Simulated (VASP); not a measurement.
# Na2Te (Fm-3m) in VASP: further runs

Runs on Na2Te. Level: PBE. Tasks: single point, relaxation of cell and atoms.

Everything below comes from runs of VASP 6.6.1. Logs are shortened: lines on timing, memory, paths and dates and some standing lists are left out, and cuts for length are marked.

## Step 1: The structure

Symmetry: Fm-3m, No. 225, cubic system. Conventional cell: a = 7.331 Å, b = 7.331 Å, c = 7.331 Å, α = 90.00°, β = 90.00°, γ = 90.00°. Na (site symmetry -43m) is surrounded by 4 Te at 3.17 Å. Te (site symmetry m-3m) has 8 Na at 3.17 Å as nearest neighbours.

The cell comes from a database or a generator and needn't be the stable form of this composition.

## Step 2: Single point, PBE

Input file INCAR:

```
PREC = Accurate
ENCUT = 520
EDIFF = 1E-7
ISMEAR = 0
SIGMA = 0.02
LREAL = F
LASPH = T
NELM = 100
ALGO = Fast
ISIF = 2
LWAVE = F
LCHARG = T
GGA = PE
LELF = T
LVHAR = T
NBANDS = 17
```

Input file KPOINTS:

```
Automatic mesh
0
Gamma
  6 6 6
```

Input file POSCAR:

```
Na2Te
1.0
    0.0000000000      3.6653186444      3.6653186444
    3.6653186444      0.0000000000      3.6653186444
    3.6653186444      3.6653186444      0.0000000000
Na Te
2 1
Direct
    0.2500000000      0.2500000000      0.2500000000
    0.7500000000      0.7500000000      0.7500000000
    0.0000000000      0.0000000000      0.0000000000
```

Potentials or basis: VASP PAW PBE potentials, release 64 (Na_pv, Te).

The run is started by

```console
$ cat potpaw_PBE.64/Na_pv/POTCAR potpaw_PBE.64/Te/POTCAR > POTCAR
$ mpirun -np 1 vasp_std > vasp.out
```

OUTCAR:

```text
PREC = Accurate
   ENCUT = 520
   EDIFF = 1E-7
   ISMEAR = 0
   LREAL = F
   LASPH = T
   NELM = 100
   ISIF = 2
   GGA = PE

 ion  position               nearest neighbor table
   1  0.250  0.250  0.250-   3 3.17   3 3.17   3 3.17   3 3.17
   2  0.750  0.750  0.750-   3 3.17   3 3.17   3 3.17   3 3.17
   3  0.000  0.000  0.000-   2 3.17   2 3.17   2 3.17   1 3.17   2 3.17   1 3.17   1 3.17   1 3.17

  LATTYP: Found a face centered cubic cell.
 ALAT       =     7.3306372888

  Lattice vectors:

 A1 = (   0.0000000000,   3.6653186444,   3.6653186444)
 A2 = (   3.6653186444,   0.0000000000,   3.6653186444)
 A3 = (   3.6653186444,   3.6653186444,   0.0000000000)

Analysis of symmetry for initial positions (statically):
=====================================================================
 Subroutine PRICEL returns:
 Original cell was already a primitive cell.

 Routine SETGRP: Setting up the symmetry group for a
 face centered cubic supercell.

 Subroutine GETGRP returns: Found 48 space group operations
 (whereof 48 operations were pure point group operations)
 out of a pool of 48 trial point group operations.

The static configuration has the point symmetry O_h .

Analysis of symmetry for dynamics (positions and initial velocities):
=====================================================================
 Subroutine PRICEL returns:
 Original cell was already a primitive cell.

 Routine SETGRP: Setting up the symmetry group for a
 face centered cubic supercell.

 Subroutine GETGRP returns: Found 48 space group operations
 (whereof 48 operations were pure point group operations)
 out of a pool of 48 trial point group operations.

The dynamic configuration has the point symmetry O_h .

 Subroutine INISYM returns: Found 48 space group operations
 (whereof 48 operations are pure point group operations),
 and found     1 'primitive' translations

----------------------------------------------------------------------------------------

                                     Primitive cell

  volume of cell :      98.4839

  direct lattice vectors                    reciprocal lattice vectors
     0.000000000  3.665318644  3.665318644    -0.136413788  0.136413788  0.136413788
     3.665318644  0.000000000  3.665318644     0.136413788 -0.136413788  0.136413788
     3.665318644  3.665318644  0.000000000     0.136413788  0.136413788 -0.136413788

  length of vectors
     5.183543337  5.183543337  5.183543337     0.236275611  0.236275611  0.236275611

  position of ions in fractional coordinates (direct lattice)
     0.250000000  0.250000000  0.250000000
     0.750000000  0.750000000  0.750000000
     0.000000000  0.000000000  0.000000000

  ion indices of the primitive-cell ions
   primitive index   ion index
                 1           1
                 2           2
                 3           3

----------------------------------------------------------------------------------------

 KPOINTS: Automatic mesh

Automatic generation of k-mesh.
 Grid dimensions read from file:
 generate k-points for:    6    6    6

 Generating k-lattice:

  Cartesian coordinates                     Fractional coordinates (reciprocal lattice)
    -0.022735631  0.022735631  0.022735631     0.166666667  0.000000000  0.000000000
     0.022735631 -0.022735631  0.022735631     0.000000000  0.166666667  0.000000000
     0.022735631  0.022735631 -0.022735631     0.000000000  0.000000000  0.166666667

  Length of vectors
     0.039379269  0.039379269  0.039379269

  Shift w.r.t. Gamma in fractional coordinates (k-lattice)
     0.000000000  0.000000000  0.000000000

 Subroutine IBZKPT returns following result:
 ===========================================

 Found     16 irreducible k-points:

 Following reciprocal coordinates:
            Coordinates               Weight
  0.000000  0.000000  0.000000      1.000000
  0.166667  0.000000  0.000000      8.000000
  0.333333  0.000000  0.000000      8.000000
  0.500000  0.000000  0.000000      4.000000
  0.166667  0.166667  0.000000      6.000000
  0.333333  0.166667  0.000000     24.000000
[... 8 lines left out ...]
 -0.333333  0.333333  0.166667     24.000000
 -0.333333  0.500000  0.166667     12.000000
   k-points           NKPTS =     16   k-points in BZ     NKDIM =     16   number of bands    NBANDS=     17
   number of dos      NEDOS =    301   number of ions     NIONS =      3
   total plane-waves  NPLWV =  64000
   dimension x,y,z NGX =    40 NGY =   40 NGZ =   40
   dimension x,y,z NGXF=    80 NGYF=   80 NGZF=   80
   ions per type =               2   1
   NGX,Y,Z   is equivalent  to a cutoff of  12.83, 12.83, 12.83 a.u.
   NGXF,Y,Z  is equivalent  to a cutoff of  25.66, 25.66, 25.66 a.u.
 SYSTEM =  unknown system
   PREC   = accura    normal or accurate (medium, high low for compatibility)
   ISTART =      0    job   : 0-new  1-cont  2-samecut
   ICHARG =      2    charge: 1-file 2-atom 10-const
   ISPIN  =      1    spin polarized calculation?
   LNONCOLLINEAR =      F non collinear calculations
   LSORBIT =      F    spin-orbit coupling
   LASPH  =      T    aspherical Exc in radial PAW
   ENCUT  =  520.0 eV  38.22 Ry    6.18 a.u.   9.64  9.64  9.64*2*pi/ulx,y,z
   NELM   =    100;   NELMIN=  2; NELMDL= -5     # of ELM steps
   EDIFF  = 0.1E-06   stopping-criterion for ELM
   LREAL  =      F    real-space projection
   EDIFFG = 0.1E-05   stopping-criterion for IOM
   NSW    =      0    number of steps for IOM
   IBRION =     -1    ionic relax: 0-MD 1-quasi-New 2-CG
   NFREE  =      0    steps in history (QN), initial steepest desc. (CG)
   ISIF   =      2    stress and relaxation
   ISYM   =      2    0-nonsym 1-usesym 2-fastsym
   POTIM  = 0.5000    time-step for ionic-motion
   TEBEG  =    0.0;   TEEND  =   0.0 temperature during run
   PSTRESS=    0.0 pullay stress
   NELECT =      20.0000    total number of electrons
   NUPDOWN=      -1.0000    fix difference up-down
   EMIN   =  10.00;   EMAX   =-10.00  energy-range for DOS
   EFERMI =   0.00;   METHOD = LEGACY
   ISMEAR =     0;   SIGMA  =   0.02  broadening in eV -4-tet -1-fermi 0-gaus
   EFERMI_NEDOS =   21; number of points for ismear=-14 and -15
   IALGO  =     68    algorithm
   IMIX   =      4    mixing-type and parameters
     AMIX     =   0.40;   BMIX     =  1.00
     AMIX_MAG =   1.60;   BMIX_MAG =  1.00
  volume/ion in A,a.u.               =      32.83       221.53
  Fermi-wavevector in a.u.,A,eV,Ry     =   0.962269  1.818424 12.598469  0.925961
  Thomas-Fermi vector in A             =   2.091713
   LORBIT       =      0    0 simple, 1 ext, 2 COOP (PROOUT), +10 PAW based schemes
   GGA     = PE    functional components
   LHFCALC =     F    Hartree Fock is set to
   AEXX    =    0.0000 exact exchange contribution
   IVDW    =     0    specifies the selected vdW correction
   LEPSILON=     F    determine dielectric tensor
   LRPA    =     F    only Hartree local field effects (RPA)
 non-spin polarized calculation
 RMM-DIIS sequential band-by-band and
 Gauss-broadening in eV      SIGMA  =   0.02
  energy-cutoff  :      520.00
  volume of cell :       98.48
 maximum number of plane-waves:      2685
 NGX is ok and might be reduce to    40
   NGX = 19   NGY = 19   NGZ = 19

 number of electron      20.0000007 magnetization

 Free energy of the ion-electron system (eV)
  ---------------------------------------------------
  ext. energy  EPLUGINS =         0.00000000
  ---------------------------------------------------
  free energy    TOTEN  =        -8.57806328 eV

  energy without entropy =       -8.57806328  energy(sigma->0) =       -8.57806328

 E-fermi :   0.8392     XC(G=0):  -7.3002

 val. band max:        0.6697891606   @ k =   0.0000   0.0000   0.0000
 cond. band min:       2.6979282784   @ k =   0.0000   0.0000   0.0000
 fundamental gap:      2.0281391178
 Fermi energy:         0.8392153627

 k-point     1 :       0.0000    0.0000    0.0000
  band No.  band energies     occupation
      1     -22.3502      2.00000
      2     -22.3501      2.00000
      3     -22.3501      2.00000
      4     -22.3321      2.00000
      5     -22.3321      2.00000
      6     -22.3321      2.00000
[... 9 lines left out ...]
     16       8.1804      0.00000
     17       9.4965      0.00000

 k-point     2 :       0.1667    0.0000    0.0000
  band No.  band energies     occupation
      1     -22.3493      2.00000
      2     -22.3490      2.00000
      3     -22.3490      2.00000
      4     -22.3337      2.00000
      5     -22.3334      2.00000
      6     -22.3334      2.00000
[... 9 lines left out ...]
     16       7.6855      0.00000
     17       8.9148      0.00000

 k-point     3 :       0.3333    0.0000    0.0000
  band No.  band energies     occupation
      1     -22.3468      2.00000
      2     -22.3458      2.00000
      3     -22.3458      2.00000
      4     -22.3378      2.00000
      5     -22.3368      2.00000
      6     -22.3368      2.00000
[... 9 lines left out ...]
     16       8.3090      0.00000
     17       8.5375      0.00000

 k-point     4 :       0.5000    0.0000    0.0000
  band No.  band energies     occupation
      1     -22.3434      2.00000
      2     -22.3419      2.00000
      3     -22.3417      2.00000
      4     -22.3417      2.00000
      5     -22.3410      2.00000
      6     -22.3410      2.00000
[... 9 lines left out ...]
     16       9.9480      0.00000
     17       9.9527      0.00000
[... 183 lines left out ...]
      1     -22.3538      2.00000
      2     -22.3503      2.00000
      3     -22.3468      2.00000
      4     -22.3364      2.00000
      5     -22.3339      2.00000
      6     -22.3298      2.00000
[... 9 lines left out ...]
     16       9.4906      0.00000
     17      10.5938      0.00000

 k-point    15 :      -0.3333    0.3333    0.1667
  band No.  band energies     occupation
      1     -22.3544      2.00000
      2     -22.3530      2.00000
      3     -22.3417      2.00000
      4     -22.3417      2.00000
      5     -22.3306      2.00000
      6     -22.3303      2.00000
[... 9 lines left out ...]
     16       9.2660      0.00000
     17      10.4874      0.00000

 k-point    16 :      -0.3333    0.5000    0.1667
  band No.  band energies     occupation
      1     -22.3568      2.00000
      2     -22.3544      2.00000
      3     -22.3476      2.00000
      4     -22.3357      2.00000
      5     -22.3292      2.00000
      6     -22.3282      2.00000
[... 9 lines left out ...]
     16       9.6620      0.00000
     17      10.5879      0.00000

------------------------ aborting loop because EDIFF is reached ----------------------------------------

  FORCE on cell =-STRESS in cart. coord.  units (eV):
  Direction    XX          YY          ZZ          XY          YZ          ZX
  --------------------------------------------------------------------------------------
  -------------------------------------------------------------------------------------
  Total        0.0231253      0.0231253      0.0231253      0.0000000      0.0000000     -0.0000000
  in kB        0.3762115      0.3762115      0.3762115      0.0000000      0.0000000     -0.0000000
  external PRESSURE =       0.3762115 kB  Pullay stress =       0.0000000 kB

 VOLUME and BASIS-vectors are now :
 -----------------------------------------------------------------------------
  energy-cutoff  :      520.00
  volume of cell :       98.48
      direct lattice vectors                 reciprocal lattice vectors
     0.000000000  3.665318644  3.665318644    -0.136413788  0.136413788  0.136413788
     3.665318644  0.000000000  3.665318644     0.136413788 -0.136413788  0.136413788
     3.665318644  3.665318644  0.000000000     0.136413788  0.136413788 -0.136413788

 POSITION                                       TOTAL-FORCE (eV/Angst)
 -----------------------------------------------------------------------------------
      1.83266      1.83266      1.83266         0.000000      0.000000      0.000000
      5.49798      5.49798      5.49798        -0.000000     -0.000000     -0.000000
      0.00000      0.00000      0.00000         0.000000      0.000000     -0.000000
 -----------------------------------------------------------------------------------
    total drift:                                0.000000     -0.000000      0.000000

  FREE ENERGIE OF THE ION-ELECTRON SYSTEM (eV)
  ---------------------------------------------------
  free  energy   TOTEN  =        -8.5780632842 eV

  energy  without entropy=       -8.5780632842  energy(sigma->0) =       -8.57806328
```

Wall time 24 s (1 thread of Intel Xeon Platinum 8488C (Sapphire Rapids), shared host); peak memory 0.24 GiB.

Results:

| Quantity | Value |
| --- | --- |
| Free energy | -8.5781 eV |
| Pressure | 0.0 GPa |
| Band gap on the k mesh | 2.03 eV, direct |

Levels at points of the mesh, in eV from the valence-band top:
```csv
k point,band 7,band 8,band 9,band 10,band 11,band 12,band 13,band 14
"(0.00, 0.00, 0.00)",-9.14,0.00,0.00,0.00,2.03,5.69,5.69,5.69
"(0.50, 0.00, 0.00)",-8.92,-1.77,-0.19,-0.19,3.43,5.45,5.45,5.99
"(0.50, 0.50, 0.00)",-8.85,-1.64,-0.58,-0.58,3.06,4.09,7.62,8.21
```

Caveat: spin-orbit coupling is left out, which moves the levels of the heavy elements. As with any semilocal functional, this PBE gap is likely too small.

## Step 3: Relaxation of cell and atoms, PBE

This run uses another cell than the first one, of 31.97 Å³/atom, 0.974 times its volume.

Input file INCAR:

```
SYSTEM = Na2Te
PREC = Accurate
ENCUT = 600
EDIFF = 1E-6
ISMEAR = 0
SIGMA = 0.02
LREAL = .FALSE.
LASPH = .TRUE.
NELM = 60
ALGO = Normal
ISIF = 3
LWAVE = .FALSE.
LCHARG = .FALSE.
GGA = PE
IBRION = 2
NSW = 100
EDIFFG = -0.01
```

Input file KPOINTS:

```
regular mesh
0
G
  6 6 6
  0 0 0
```

Input file POSCAR:

```
Na2Te
1.0
    0.0000000000      3.6329791500      3.6329791500
    3.6329791500      0.0000000000      3.6329791500
    3.6329791500      3.6329791500      0.0000000000
Na Te
2 1
Direct
    0.2500000000      0.2500000000      0.2500000000
    0.7500000000      0.7500000000      0.7500000000
    0.0000000000      0.0000000000      0.0000000000
```

Potentials or basis: VASP PAW PBE potentials, release 64 (Na_pv, Te).

The run is started by

```console
$ cat potpaw_PBE.64/Na_pv/POTCAR potpaw_PBE.64/Te/POTCAR > POTCAR
$ mpirun -np 1 vasp_std > vasp.out
```

Run time: 42 s. Hardware: 1 thread of Intel Xeon Platinum 8488C (Sapphire Rapids), shared host; peak memory 0.27 GiB.

It converged, with:

```
Free energy                            : -8.5780 eV
Relaxed volume                         : 32.86 Å³/atom
Relaxed cell                           : a = 5.185 Å, b = 5.185 Å, c = 5.185 Å, α = 60.00°, β = 60.00°, γ = 60.00°
Space group after relaxing (to 0.05 Å) : Fm-3m (No. 225)
Energy gained by relaxing              : 1.6 meV/atom
Ionic steps                            : 3
Pressure after relaxing                : 0.0 GPa
Band gap on the k mesh                 : 2.03 eV, direct
```

Step by step:
```
step  energy change (eV)  largest force (eV/Å)  pressure (GPa)  volume (Å³)
   1              0.0000                0.0000            0.58        95.90
   2             -0.0041                0.0000            0.23        97.51
   3             -0.0049                0.0000            0.02        98.57
```

Final structure:
```
Na Te
1.0
     0.00000    3.66643    3.66643
     3.66643    0.00000    3.66643
     3.66643    3.66643    0.00000
Na Te
2 1
Cartesian
  1.8332 1.8332 1.8332
  5.4996 5.4996 5.4996
  0.0000 0.0000 0.0000
```

Levels at points of the mesh, in eV from the valence-band top:
| k point | band 8 | band 9 | band 10 | band 11 | band 12 | band 13 |
| --- | --- | --- | --- | --- | --- | --- |
| (0.00, 0.00, 0.00) | 0.00 | 0.00 | 0.00 | 2.03 | 5.69 | 5.69 |
| (0.50, 0.00, 0.00) | -1.77 | -0.19 | -0.19 | 3.43 | 5.45 | 5.45 |
| (0.50, 0.50, 0.00) | -1.63 | -0.58 | -0.58 | 3.06 | 4.08 | 7.61 |

Caveat: spin-orbit coupling is left out, which moves the levels of the heavy elements. A hybrid or GW would open this gap; PBE tends to underestimate it.

## Step 4: Single point, PBE

This run uses another cell than the first one, of 31.97 Å³/atom, 0.974 times its volume.

Input file INCAR:

```
PREC     = Accurate       # precision mode
ENCUT    = 520            # plane-wave cutoff, eV
EDIFF    = 1E-6           # SCF threshold, eV
ISMEAR   = 0              # smearing method
SIGMA    = 0.1            # smearing width, eV
LREAL    = False          # projectors in reciprocal space
LASPH    = True           # aspherical terms in the spheres
NELM     = 80             # most SCF steps
ALGO     = Normal         # electronic algorithm
ISIF     = 2              # what is computed and relaxed
LWAVE    = False          # write WAVECAR
LCHARG   = False          # write CHGCAR
GGA      = PE             # functional
NBANDS   = 17             # bands
```

Input file KPOINTS:

```
regular mesh
0
Gamma
  4 4 4
```

POSCAR is that of step 3.

The run is started by

```console
$ cat potpaw_PBE.64/Na_pv/POTCAR potpaw_PBE.64/Te/POTCAR > POTCAR
$ mpirun -np 1 vasp_std > vasp.out
```

Run time: 12 s. Hardware: 1 thread of Intel Xeon Platinum 8488C (Sapphire Rapids), shared host; peak memory 0.23 GiB.

Results (log left out):

| Quantity | Value |
| --- | --- |
| Free energy | -8.5653 eV |
| Pressure | 0.6 GPa |
| Band gap on the k mesh | 2.09 eV, direct |

Levels at points of the mesh, in eV from the valence-band top:
```
           k point  band 6  band 7  band 8  band 9  band 10  band 11  band 12  band 13  band 14  band 15
(0.00, 0.00, 0.00)  -22.97   -9.18    0.00    0.00     0.00     2.09     5.74     5.74     5.74     7.56
(0.50, 0.00, 0.00)  -22.97   -8.94   -1.83   -0.20    -0.20     3.50     5.48     5.48     6.07     8.66
(0.50, 0.50, 0.00)  -22.96   -8.87   -1.69   -0.60    -0.60     3.05     4.13     7.82     8.33     8.33
```

Caveat: spin-orbit coupling is left out, which moves the levels of the heavy elements. Expect the measured gap to be larger: semilocal functionals such as PBE lack the derivative discontinuity.

## Step 5: Summary

| task | cell | k mesh | cutoff (eV) | smearing | gap on the mesh (eV) | pressure (GPa) |
| --- | --- | --- | --- | --- | --- | --- |
| single point | Fm-3m, 32.83 Å³/atom | 6 × 6 × 6 | 520 | gaussian 0.02 eV | 2.03 | 0.0 |
| relaxation of cell and atoms | relaxed | 6 × 6 × 6 | 600 | gaussian 0.02 eV | 2.03 | 0.0 |
| single point | Fm-3m, 31.97 Å³/atom | 4 × 4 × 4 | 520 | gaussian 0.1 eV | 2.09 | 0.6 |

Alike in all rows: level PBE; potentials or basis VASP PAW PBE potentials, release 64 (Na_pv, Te); no spin polarisation.

Caveats: spin-orbit coupling is left out, which moves the levels of the heavy elements.

Absolute energies hang on the potentials; compare differences alone.
